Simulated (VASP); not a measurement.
# HfCd (P4/nmm) in VASP: single point with PBEsol

Aim: the single point of HfCd with PBEsol.

Everything below comes from runs of VASP 6.6.1. Logs are shortened: lines on timing, memory, paths and dates and some standing lists are left out, and cuts for length are marked.

**1. The cell of the first run**

The structure is tetragonal, space group P4/nmm (No. 129). The conventional cell has a = 3.047 Å, b = 3.047 Å, c = 9.162 Å, α = 90.00°, β = 90.00°, γ = 90.00°. Within 4.0 Å of Hf (site symmetry 4mm) lie 8 Hf at 3.05 to 3.06 Å and 4 Cd at 3.21 Å. Within 4.0 Å of Cd (site symmetry 4mm) lie 8 Cd at 3.05 to 3.11 Å and 4 Hf at 3.21 Å.

**2. Single point, PBEsol**

Contents of INCAR:

```
ALGO     = Normal         # electronic algorithm
EDIFF    = 1E-6           # SCF threshold, eV
ENCUT    = 500            # plane-wave cutoff, eV
GGA      = PS             # functional
GGA_COMPAT= False        
ISIF     = 2              # what is computed and relaxed
ISMEAR   = 0              # smearing method
LASPH    = True           # aspherical terms in the spheres
LCHARG   = True           # write CHGCAR
LELF     = True           # ELF
LREAL    = False          # projectors in reciprocal space
LVHAR    = True         
LWAVE    = False          # write WAVECAR
NBANDS   = 30             # bands
NELM     = 120            # most SCF steps
PREC     = Accurate       # precision mode
SIGMA    = 0.05           # smearing width, eV
```

Contents of KPOINTS:

```
k-points
0
Gamma
  7 7 3
```

Contents of POSCAR:

```
HfCd
1.0
    3.0472640000      0.0000000000      0.0000000000
    0.0000000000      3.0472640000      0.0000000000
    0.0000000000      0.0000000000      9.1624640000
Hf Cd
2 2
Direct
    0.0000000000      0.5000000000      0.8816420000
    0.5000000000      0.0000000000      0.1183580000
    0.0000000000      0.5000000000      0.3774740000
    0.5000000000      0.0000000000      0.6225260000
```

Potentials or basis: VASP PAW PBE potentials, release 64 (Hf_pv, Cd).

Run with:

```bash
> cat potpaw_PBE.64/Hf_pv/POTCAR potpaw_PBE.64/Cd/POTCAR > POTCAR
> mpirun -np 1 vasp_std > vasp.out
```

OUTCAR:

```text
EDIFF = 1E-6
   ENCUT = 500
   GGA = PS
   ISIF = 2
   ISMEAR = 0
   LASPH = True
   LREAL = False
   NELM = 120
   PREC = Accurate

 ion  position               nearest neighbor table
   1  0.000  0.500  0.882-   2 3.06   2 3.06   2 3.06   2 3.06   4 3.21   4 3.21   4 3.21   4 3.21

   2  0.500  0.000  0.118-   1 3.06   1 3.06   1 3.06   1 3.06   3 3.21   3 3.21   3 3.21   3 3.21

   3  0.000  0.500  0.377-   4 3.11   4 3.11   4 3.11   4 3.11   2 3.21   2 3.21   2 3.21   2 3.21

   4  0.500  0.000  0.623-   3 3.11   3 3.11   3 3.11   3 3.11   1 3.21   1 3.21   1 3.21   1 3.21

  LATTYP: Found a simple tetragonal cell.
 ALAT       =     3.0472640000
 C/A-ratio  =     3.0067837903

  Lattice vectors:

 A1 = (   3.0472640000,   0.0000000000,   0.0000000000)
 A2 = (   0.0000000000,   3.0472640000,   0.0000000000)
 A3 = (   0.0000000000,   0.0000000000,   9.1624640000)

Analysis of symmetry for initial positions (statically):
=====================================================================
 Subroutine PRICEL returns:
 Original cell was already a primitive cell.

 Routine SETGRP: Setting up the symmetry group for a
 simple tetragonal supercell.

 Subroutine GETGRP returns: Found 16 space group operations
 (whereof  8 operations were pure point group operations)
 out of a pool of 16 trial point group operations.

The static configuration has the point symmetry D_2d.
 The point group associated with its full space group is D_4h.

Analysis of symmetry for dynamics (positions and initial velocities):
=====================================================================
 Subroutine PRICEL returns:
 Original cell was already a primitive cell.

 Routine SETGRP: Setting up the symmetry group for a
 simple tetragonal supercell.

 Subroutine GETGRP returns: Found 16 space group operations
 (whereof  8 operations were pure point group operations)
 out of a pool of 16 trial point group operations.

The dynamic configuration has the point symmetry D_2d.
 The point group associated with its full space group is D_4h.

 Subroutine INISYM returns: Found 16 space group operations
 (whereof  8 operations are pure point group operations),
 and found     1 'primitive' translations

----------------------------------------------------------------------------------------

[... 88 lines left out ...]
   LASPH  =      T    aspherical Exc in radial PAW
   ENCUT  =  500.0 eV  36.75 Ry    6.06 a.u.   5.56  5.56 16.71*2*pi/ulx,y,z
   NELM   =    120;   NELMIN=  2; NELMDL= -5     # of ELM steps
   EDIFF  = 0.1E-05   stopping-criterion for ELM
   LREAL  =      F    real-space projection
   EDIFFG = 0.1E-04   stopping-criterion for IOM
   NSW    =      0    number of steps for IOM
   IBRION =     -1    ionic relax: 0-MD 1-quasi-New 2-CG
   NFREE  =      0    steps in history (QN), initial steepest desc. (CG)
   ISIF   =      2    stress and relaxation
   ISYM   =      2    0-nonsym 1-usesym 2-fastsym
   POTIM  = 0.5000    time-step for ionic-motion
   TEBEG  =    0.0;   TEEND  =   0.0 temperature during run
   PSTRESS=    0.0 pullay stress
   NELECT =      44.0000    total number of electrons
   NUPDOWN=      -1.0000    fix difference up-down
   EMIN   =  10.00;   EMAX   =-10.00  energy-range for DOS
   EFERMI =   0.00;   METHOD = LEGACY
   ISMEAR =     0;   SIGMA  =   0.05  broadening in eV -4-tet -1-fermi 0-gaus
   EFERMI_NEDOS =   21; number of points for ismear=-14 and -15
   IALGO  =     38    algorithm
   IMIX   =      4    mixing-type and parameters
     AMIX     =   0.40;   BMIX     =  1.00
     AMIX_MAG =   1.60;   BMIX_MAG =  1.00
  volume/ion in A,a.u.               =      21.27       143.54
  Fermi-wavevector in a.u.,A,eV,Ry     =   1.314059  2.483212 23.493879  1.726751
  Thomas-Fermi vector in A             =   2.444339
   LORBIT       =      0    0 simple, 1 ext, 2 COOP (PROOUT), +10 PAW based schemes
   GGA     = PS    functional components
   LHFCALC =     F    Hartree Fock is set to
   AEXX    =    0.0000 exact exchange contribution
   IVDW    =     0    specifies the selected vdW correction
   LEPSILON=     F    determine dielectric tensor
   LRPA    =     F    only Hartree local field effects (RPA)
 non-spin polarized calculation
 Gauss-broadening in eV      SIGMA  =   0.05
  energy-cutoff  :      500.00
  volume of cell :       85.08
 maximum number of plane-waves:      2185
 NGX is ok and might be reduce to    24
   NGX = 11   NGY = 11   NGZ = 33

 number of electron      43.9999997 magnetization

 Free energy of the ion-electron system (eV)
  ---------------------------------------------------
  ext. energy  EPLUGINS =         0.00000000
  ---------------------------------------------------
  free energy    TOTEN  =       -23.82775528 eV

  energy without entropy =      -23.82088083  energy(sigma->0) =      -23.82431805

 E-fermi :   3.7918     XC(G=0): -11.4720

 val. band max:        3.7731373640   @ k =   0.4286   0.4286   0.0000
 cond. band min:       3.7960977274   @ k =   0.0000   0.0000   0.3333
 fundamental gap:      0.0229603634
 Fermi energy:         3.7918044679

 k-point     1 :       0.0000    0.0000    0.0000
  band No.  band energies     occupation
      1     -26.9449      2.00000
      2     -26.4566      2.00000
      3     -26.4566      2.00000
      4     -26.4267      2.00000
      5     -26.2628      2.00000
      6     -26.2628      2.00000
[... 649 lines left out ...]
     29       8.1974      0.00000
     30       8.5634      0.00000

------------------------ aborting loop because EDIFF is reached ----------------------------------------

  FORCE on cell =-STRESS in cart. coord.  units (eV):
  Direction    XX          YY          ZZ          XY          YZ          ZX
  --------------------------------------------------------------------------------------
  -------------------------------------------------------------------------------------
  Total       -1.1777448     -1.1777448     -1.6219257      0.0000000     -0.0000000      0.0000000
  in kB      -22.1783558    -22.1783558    -30.5428182      0.0000000     -0.0000000      0.0000000
  external PRESSURE =     -24.9665099 kB  Pullay stress =       0.0000000 kB

 VOLUME and BASIS-vectors are now :
 -----------------------------------------------------------------------------
  energy-cutoff  :      500.00
  volume of cell :       85.08
      direct lattice vectors                 reciprocal lattice vectors
     3.047264000  0.000000000  0.000000000     0.328163231  0.000000000  0.000000000
     0.000000000  3.047264000  0.000000000     0.000000000  0.328163231  0.000000000
     0.000000000  0.000000000  9.162464000     0.000000000  0.000000000  0.109140947

 POSITION                                       TOTAL-FORCE (eV/Angst)
 -----------------------------------------------------------------------------------
      0.00000      1.52363      8.07801         0.000000      0.000000      0.173356
      1.52363      0.00000      1.08445         0.000000     -0.000000     -0.173356
      0.00000      1.52363      3.45859        -0.000000      0.000000     -0.028720
      1.52363      0.00000      5.70387         0.000000      0.000000      0.028720
 -----------------------------------------------------------------------------------
    total drift:                                0.000000      0.000000      0.000000

  FREE ENERGIE OF THE ION-ELECTRON SYSTEM (eV)
  ---------------------------------------------------
  free  energy   TOTEN  =       -23.8277552755 eV

  energy  without entropy=      -23.8208808284  energy(sigma->0) =      -23.82431805
```

OSZICAR:

```text
N       E                     dE             d eps       ncg     rms          rms(c)
DAV:   1     0.274847730357E+03    0.27485E+03   -0.23148E+04  1200   0.140E+03
DAV:   2    -0.142096911352E+02   -0.28906E+03   -0.27828E+03  1320   0.385E+02
DAV:   3    -0.261231973489E+02   -0.11914E+02   -0.11686E+02  1456   0.703E+01
DAV:   4    -0.262618036433E+02   -0.13861E+00   -0.13834E+00  1372   0.682E+00
DAV:   5    -0.262636256318E+02   -0.18220E-02   -0.18215E-02  1470   0.733E-01    0.720E+01
DAV:   6    -0.241363522352E+02    0.21273E+01   -0.92946E+00  1462   0.186E+01    0.331E+01
DAV:   7    -0.239454688220E+02    0.19088E+00   -0.21018E+00  1408   0.691E+00    0.132E+01
DAV:   8    -0.238350931538E+02    0.11038E+00   -0.67132E-01  1410   0.342E+00    0.182E+00
DAV:   9    -0.238293704521E+02    0.57227E-02   -0.70084E-02  1298   0.141E+00    0.770E-01
DAV:  10    -0.238278393895E+02    0.15311E-02   -0.99103E-03  1438   0.373E-01    0.293E-01
DAV:  11    -0.238277676468E+02    0.71743E-04   -0.10192E-03  1390   0.143E-01    0.134E-01
DAV:  12    -0.238277738432E+02   -0.61964E-05   -0.22309E-04  1392   0.612E-02    0.456E-02
DAV:  13    -0.238277574361E+02    0.16407E-04   -0.10249E-04  1370   0.363E-02    0.155E-02
DAV:  14    -0.238277554292E+02    0.20069E-05   -0.62809E-06  1098   0.965E-03    0.866E-03
DAV:  15    -0.238277552755E+02    0.15375E-06   -0.12411E-06   984   0.406E-03
   1 F= -.23827755E+02 E0= -.23824318E+02  d E =-.687445E-02
```

stdout:

```text
POSCAR found type information on POSCAR HfCd
 POSCAR found :  2 types and       4 ions
 scaLAPACK will be used
 -----------------------------------------------------------------------------
|                                                                             |
|                                                                             |
|     You enforced a specific xc type in the INCAR file but a different       |
|     I HOPE YOU KNOW WHAT YOU ARE DOING!                                     |
|                                                                             |
 -----------------------------------------------------------------------------

 LDA part: xc-table for (Slater+PW92), standard interpolation
 POSCAR, INCAR and KPOINTS ok, starting setup
 FFT: planning ... GRIDC
 FFT: planning ... GRID_SOFT
 FFT: planning ... GRID
 WAVECAR not read
 entering main loop
```

Run time: 51 s. Hardware: 1 thread of Intel Xeon 8481C, shared host; peak memory 0.21 GiB.

Results:

| Quantity | Value |
| --- | --- |
| Free energy | -23.8278 eV |
| Pressure | -2.5 GPa |
| Largest force | 0.173 eV/Å |
| Band gap on the k mesh | zero (bands 22 and 23 overlap by 0.11 eV) |

Forces on the atoms (eV/Å):
```
Hf   0.000  0.000  0.173
Hf   0.000  0.000 -0.173
Cd   0.000  0.000 -0.029
Cd   0.000  0.000  0.029
```

Caveat: the PAW data sets were made with another functional, which shifts forces and pressure a little; spin-orbit coupling is left out, which moves the levels of the heavy elements.

The gap in the log of VASP goes by the Fermi energy; the results here count the filled bands.